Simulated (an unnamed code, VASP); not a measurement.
**Cross-check of Cs3Bi between VASP and the unnamed code**

One calculation is typed for both programs; each brings its own data sets. How far apart do they land? The cell is taken from a series of runs on this material, whose earlier steps may have relaxed, scaled, displaced or heated it; both programs get it as it stands.

Main program and level: unnamed code; plane waves, with VASP 6.6.1 beside it; PBEsol.

### 1. The structure

Symmetry: Fm-3m, No. 225, cubic system. Conventional cell: a = 9.184 Å, b = 9.184 Å, c = 9.184 Å, α = 90.00°, β = 90.00°, γ = 90.00°. Nearest to Cs lie 4 Cs at 3.98 Å and 4 Bi at 3.98 Å. Cs has 8 Cs at 3.98 Å nearest. Nearest to Bi lie 8 Cs at 3.98 Å. Farther neighbours are not listed.

### 2. The unnamed code: relaxation of cell and atoms, PBEsol

The unnamed code runs on its default PAW (the set named soft_2) files.

The relaxed volume is the usual yardstick between codes: in a stiff, nearly cubic crystal its relative difference is about their pressure difference at one cell divided by the bulk modulus.

File input.yaml:

```yaml
crystal:
  lattice:
    - [0.0, 4.5919294871, 4.5919294871]
    - [4.5919294871, 0.0, 4.5919294871]
    - [4.5919294871, 4.5919294871, 0.0]
  atoms:
    - { symbol: Cs, position: [0.25, 0.25, 0.25] }
    - { symbol: Cs, position: [0.75, 0.75, 0.75] }
    - { symbol: Cs, position: [0.5, 0.5, 0.5] }
    - { symbol: Bi, position: [0.0, 0.0, 0.0] }
kpoints:
  mp_grid: { grid: [8, 8, 8] }
hamiltonian:
  xc: pbesol
scf:
  occupations: { method: fixed }
output:
  forces: true
  stress: true
  eigenvalues: true
relax:
  adjacent_minimum: "off"
  f_tol: 0.001
  max_steps: 60
  cell: { stress_tol: 0.01 }
```

Command:

```console
$ dft run input.yaml --threads 2 --pin off --max-ram 5120MiB --backend cpu --events-out ev --progress --plain --runs-dir out
```

Numbers of over 12 decimals in the logs are rounded to 6 here.

Log:

```text
Engine: dft, aarch64-unknown-linux-gnu
Pseudopotentials: kind: paw
Pseudopotential: Cs, paw, valence charge 9, recommended cutoff 420 eV (normal), Cs.paw
Pseudopotential: Bi, paw, valence charge 15, recommended cutoff 420 eV (normal), Bi.paw
Functional definition: PBEsol
  exchange = pbesol_x
  correlation = pbesol_c
Crystal: 4 atoms, lattice volume = 193.649 Å³
Basis set: ecut = 420 eV, 3767 PW (Γ), exchange–correlation on 90×90×90 points (8 copies of the dense FFT grid, shifted against one another)
Bands: 26, of which v1, the nominal top of the filled ones, is band 21 counted from 1 (20 counted from 0)
Symmetry: 48 space group operations
Space group: Fm-3m (ITA 225), of the structure as read, at distance tolerance 5.8e-5 Å
k-points: 29 of 512
Non-local potential: Cs, projectors of the file, l = 0: 3, l = 1: 2, l = 2: 2, l = 3: 2
Non-local potential: Bi, projectors of the file, l = 0: 2, l = 1: 2, l = 2: 2, l = 3: 2
PAW form: soft (Blöchl's): semilocal exchange-correlation on the pseudo side does not see the compensation charge
PAW frozen core: Cs, regenerated for the run's functional, and the local potential with it (the file was generated under x = pbe(κ = 0.804, μ = 0.219515), c = pbe(β = 0.066725))
PAW frozen core: Bi, regenerated for the run's functional, and the local potential with it (the file was generated under x = pbe(κ = 0.804, μ = 0.219515), c = pbe(β = 0.066725))
PAW one-centre angular grid: Cs, 194 points (default); XC on 64 Gauss nodes
PAW one-centre angular grid: Bi, 590 points (default); XC on 64 Gauss nodes
Initial density: superposition of atomic densities (neutral atoms: chi_scale 0, normalization atom), corrected by the library's trained network
Initial wavefunctions: pseudopotential atomic-orbital guess
Functional: x = pbesol(κ = 0.804, μ = 0.123457), c = pbesol(β = 0.046)
SCF iter   1: F=—  HF=-29000.873487 eV  |F-HF|=—  |Δ(HF+E_count)|=         —  Δρ=1.10e-3  dr2=3.47e-3  ethr=1.77e-3  ⟨swp⟩=5.8  Hψ=3030  notcnv=0  defer=61
preconditioner: auto → Resta (q_TF=auto, 2.115 Å⁻¹)  ε∞=3.0  [insulator: Δε(μ)=0.409 eV  Ē_g=9.742 eV  n_scr=26 (ndim 8)  ℏωp=13.6 eV  f_vac=0.000  ε∞_Penn≈3.0]
SCF iter   2: F=—  HF=-29000.872719 eV  |F-HF|=—  |Δ(HF+E_count)|=   7.68e-4  Δρ=7.01e-4  dr2=1.01e-3  ethr=8.26e-6  ⟨swp⟩=3.0  Hψ=1708  notcnv=0  defer=81
SCF iter   3: F=—  HF=-29000.872602 eV  |F-HF|=—  |Δ(HF+E_count)|=   1.17e-4  Δρ=3.06e-4  dr2=1.86e-4  ethr=2.40e-6  ⟨swp⟩=2.0  Hψ=1277  notcnv=0  defer=80
SCF iter   4: F=—  HF=-29000.872631 eV  |F-HF|=—  |Δ(HF+E_count)|=   2.86e-5  Δρ=5.37e-5  dr2=4.79e-6  ethr=4.44e-7  ⟨swp⟩=2.1  Hψ=1088  notcnv=0  defer=81
SCF iter   5: F=—  HF=-29000.872704 eV  |F-HF|=—  |Δ(HF+E_count)|=   7.35e-5  Δρ=1.30e-5  dr2=3.29e-7  ethr=1.14e-8  ⟨swp⟩=2.0  Hψ=1232  notcnv=0  defer=55
SCF iter   6: F=-29000.872705 eV  HF=-29000.872705 eV  |F-HF|=1.06e-8  |Δ(HF+E_count)|=   4.31e-7  Δρ=2.27e-6  dr2=2.83e-8  ethr=2.38e-10  ⟨swp⟩=13.4  Hψ=5061  notcnv=0
SCF 1 converged in 6 iterations: F = -29000.872705 eV  dr2 = 2.83e-8
  greatest PAW one-centre occupation: 0.986 electrons in one spin orbital (limit 2), on the Bi atom at site 3 (counted from 0), in its partial waves of l = 2
relax step   1: F+E_penalty+E_count = -29000.87270490 eV  Δ(F+E_penalty+E_count) = +0.000e0 eV  max|allowed force component| = 1.041e-17 eV/Å  Δτ_max = 0.0000 Å  P = -0.006 GPa  Ω = 193.649 Å³  (6 SCF iters, dr2 threshold 1.00e-7 eV, accepted)
Initial density: handed on by an earlier stage of this run
Initial wavefunctions: pseudopotential atomic-orbital guess (no wavefunctions were taken with the density)
iter 1 solved again at ethr=2.46e-6 eV; its pass at ethr=3.10e-3 eV (dr2=1.03e-3 eV) is discarded
SCF iter   1: F=—  HF=-29000.872649 eV  |F-HF|=—  |Δ(HF+E_count)|=         —  Δρ=4.61e-6  dr2=3.67e-8  ethr=2.46e-6  ⟨swp⟩=3.8  Hψ=5011  notcnv=0  defer=83
eigensolver tolerance schedule: the retry pair's looser diagonalisation over-reported the residual by 28135.65 of it (diagonalisation noise at an unbounded share of the residual, at the tolerance the schedule requests for it); recorded, not acted on — ethr = c·dr2/N_el stays at c = 1.0e-1
preconditioner: auto → Resta (q_TF=auto, 2.115 Å⁻¹)  ε∞=2.9  [insulator: Δε(μ)=0.393 eV  Ē_g=9.744 eV  n_scr=26 (ndim 8)  ℏωp=13.6 eV  f_vac=0.000  ε∞_Penn≈2.9]
SCF iter   2: F=—  HF=-29000.872705 eV  |F-HF|=—  |Δ(HF+E_count)|=   5.60e-5  Δρ=2.53e-6  dr2=9.94e-9  ethr=8.75e-11  ⟨swp⟩=3.7  Hψ=2102  notcnv=0  defer=71
SCF iter   3: F=—  HF=-29000.872705 eV  |F-HF|=—  |Δ(HF+E_count)|=  4.29e-10  Δρ=1.45e-6  dr2=3.98e-9  ethr=2.37e-11  ⟨swp⟩=1.5  Hψ=979  notcnv=0  defer=71
SCF iter   4: F=—  HF=-29000.872705 eV  |F-HF|=—  |Δ(HF+E_count)|=   1.33e-9  Δρ=6.21e-7  dr2=3.87e-10  ethr=9.48e-12  ⟨swp⟩=2.0  Hψ=1247  notcnv=0  defer=71
SCF iter   5: F=—  HF=-29000.872705 eV  |F-HF|=—  |Δ(HF+E_count)|=  1.16e-10  Δρ=1.56e-7  dr2=4.12e-11  ethr=1.00e-12  ⟨swp⟩=2.0  Hψ=1247  notcnv=0  defer=71
SCF iter   6: F=—  HF=-29000.872705 eV  |F-HF|=—  |Δ(HF+E_count)|=  1.82e-11  Δρ=1.22e-7  dr2=1.32e-11  ethr=1.00e-12  ⟨swp⟩=1.0  Hψ=725  notcnv=0  defer=71
SCF iter   7: F=-29000.872705 eV  HF=-29000.872705 eV  |F-HF|=3.64e-12  |Δ(HF+E_count)|=  1.09e-11  Δρ=3.56e-8  dr2=1.23e-12  ethr=1.00e-12  ⟨swp⟩=13.4  Hψ=5457  notcnv=0
SCF 2 converged in 7 iterations: F = -29000.872705 eV  dr2 = 1.23e-12
relax step   2: F+E_penalty+E_count = -29000.87270491 eV  Δ(F+E_penalty+E_count) = -1.285e-8 eV  max|allowed force component| = 1.041e-17 eV/Å  Δτ_max = 0.0000 Å  P = -0.006 GPa  Ω = 193.649 Å³  stress off target by 5.96e-3 GPa  SCF on the basis re-selected at this cell (its energy is not comparable with the rows above)  (7 SCF iters)
basis re-selected at this cell: Δ(F+E_penalty+E_count) = -1.285e-8 eV, ΔP = -0.000 GPa vs the last step (what re-selecting the basis moved, of the pressure what is left beyond the Pulay correction that the steps carried, after the strain that the cell walked since its last selection, with what the two solves' SCF thresholds leave and, on support functions, any second-order correction that the steps lacked; it is no m [...]
SCF converged after 7 iterations
Free energy (F): -29000.872705 eV
Harris-Foulkes:  -29000.872705 eV  (|F-HF|=3.64e-12)
Internal energy: -29000.872705 eV  (E = F + TS)
E sigma→0 (E₀):  -29000.872705 eV
Fermi energy:    6.442572 eV
--- Per-component energies (eV) ---
  E_band       = -270.893587
  E_kinetic    = 732.025993
  E_local      = -2546.566711  (includes V_loc(G=0)·N_el)
  E_nonlocal   = 653.826480
  E_hartree    = 883.275308
  E_xc         = -668.420794
  E_vxc        = -523.065113  (∫ρ·V_xc dr)
  E_paw        = -25461.118480  (= ΣΔE_a)
  E_vpaw       = -353.664378  (= ΣTr[D̂ρ^β])
  E_aug_tail   = -0.000471  (compensation charges beyond the density's cutoff)
  E_ewald      = -2594.416262
  E_core_change = 0.522232  (= ΣΔE_core)
  E_smearing   = -0.000000  (= −TS)
  E_closure    = -0.000000  (closes the sum)
  Σ components = -29000.872705   (vs F -29000.872705, Δ=0.00e0)
--- Forces (eV/Å), atoms counted from 1 ---
  atom   1  Cs     0.00000000     0.00000000     0.00000000
  atom   2  Cs     0.00000000     0.00000000     0.00000000
  atom   3  Cs     0.00000000    -0.00000000     0.00000000
  atom   4  Bi    -0.00000000     0.00000000     0.00000000
  max |Σ_I F_I| component: 2.31e-17 eV/Å
--- Stress (GPa, compression-positive) ---
       -0.005956      -0.000000       0.000000
       -0.000000      -0.005956       0.000000
       -0.000000      -0.000000      -0.005956
  P = ⅓ Tr σ = -0.0060 GPa (-0.060 kbar)
--- Band table (eV; the first three rows and the last of 29) ---
  k-point 0: bands = [... 17 lower, -2.5355, 6.0016, 6.0016, 6.0016, 6.8360, 7.5109, 7.5109, 9.6220, ... 1 higher]
  k-point 1: bands = [... 17 lower, -2.3738, 5.7588, 5.9741, 5.9741, 7.3274, 7.6997, 7.6997, 9.3835, ... 1 higher]
  k-point 2: bands = [... 17 lower, -2.2332, 5.5816, 5.9369, 5.9369, 8.1580, 8.1837, 8.1837, 8.8678, ... 1 higher]
  k-point 28: bands = [... 17 lower, -2.0597, 5.8733, 5.8733, 6.2370, 8.0248, 8.5052, 8.5052, 8.8554, ... 1 higher]
--- Relaxed structure (1 steps of the walk, 1 accepted, 1 SCFs on fresh bases) ---
  F+E_penalty+E_count = -29000.87270491 eV   max|allowed force component| = 1.041e-17 eV/Å   (the final SCF, on the basis selected at the relaxed cell)
  cell:  # Å, volume = 193.6492 Å³
    - [0.0, 4.5919294871, 4.5919294871]
    - [4.5919294871, 0.0, 4.5919294871]
    - [4.5919294871, 4.5919294871, 0.0]
  atoms:
    - { symbol: Cs, position: [0.250000, 0.250000, 0.250000] }
    - { symbol: Cs, position: [0.75, 0.75, 0.75] }
    - { symbol: Cs, position: [0.500000, 0.500000, 0.500000] }
    - { symbol: Bi, position: [0.0, 0.0, 0.0] }
```

Run time: 8.9 s. Hardware: 2 threads of Arm Neoverse V2, shared host; peak memory 0.51 GiB.

(Part 1 of 2 ends here.)

[Lines on the potential files, build, host, timing and source positions are cut from VASP's logs without a mark.]

[Logs are printed without paths, hosts, clocks, repeated set-up lines and the standing remarks that a program may print on its own settings, such as how far it seeks lower states.]

[Hosts, paths, dates, database ids (printed as entryN), source tags and the programs' standing remarks are cut or masked in the printed files.]

[VASP runs that did not converge can be left out without a line of their own.]
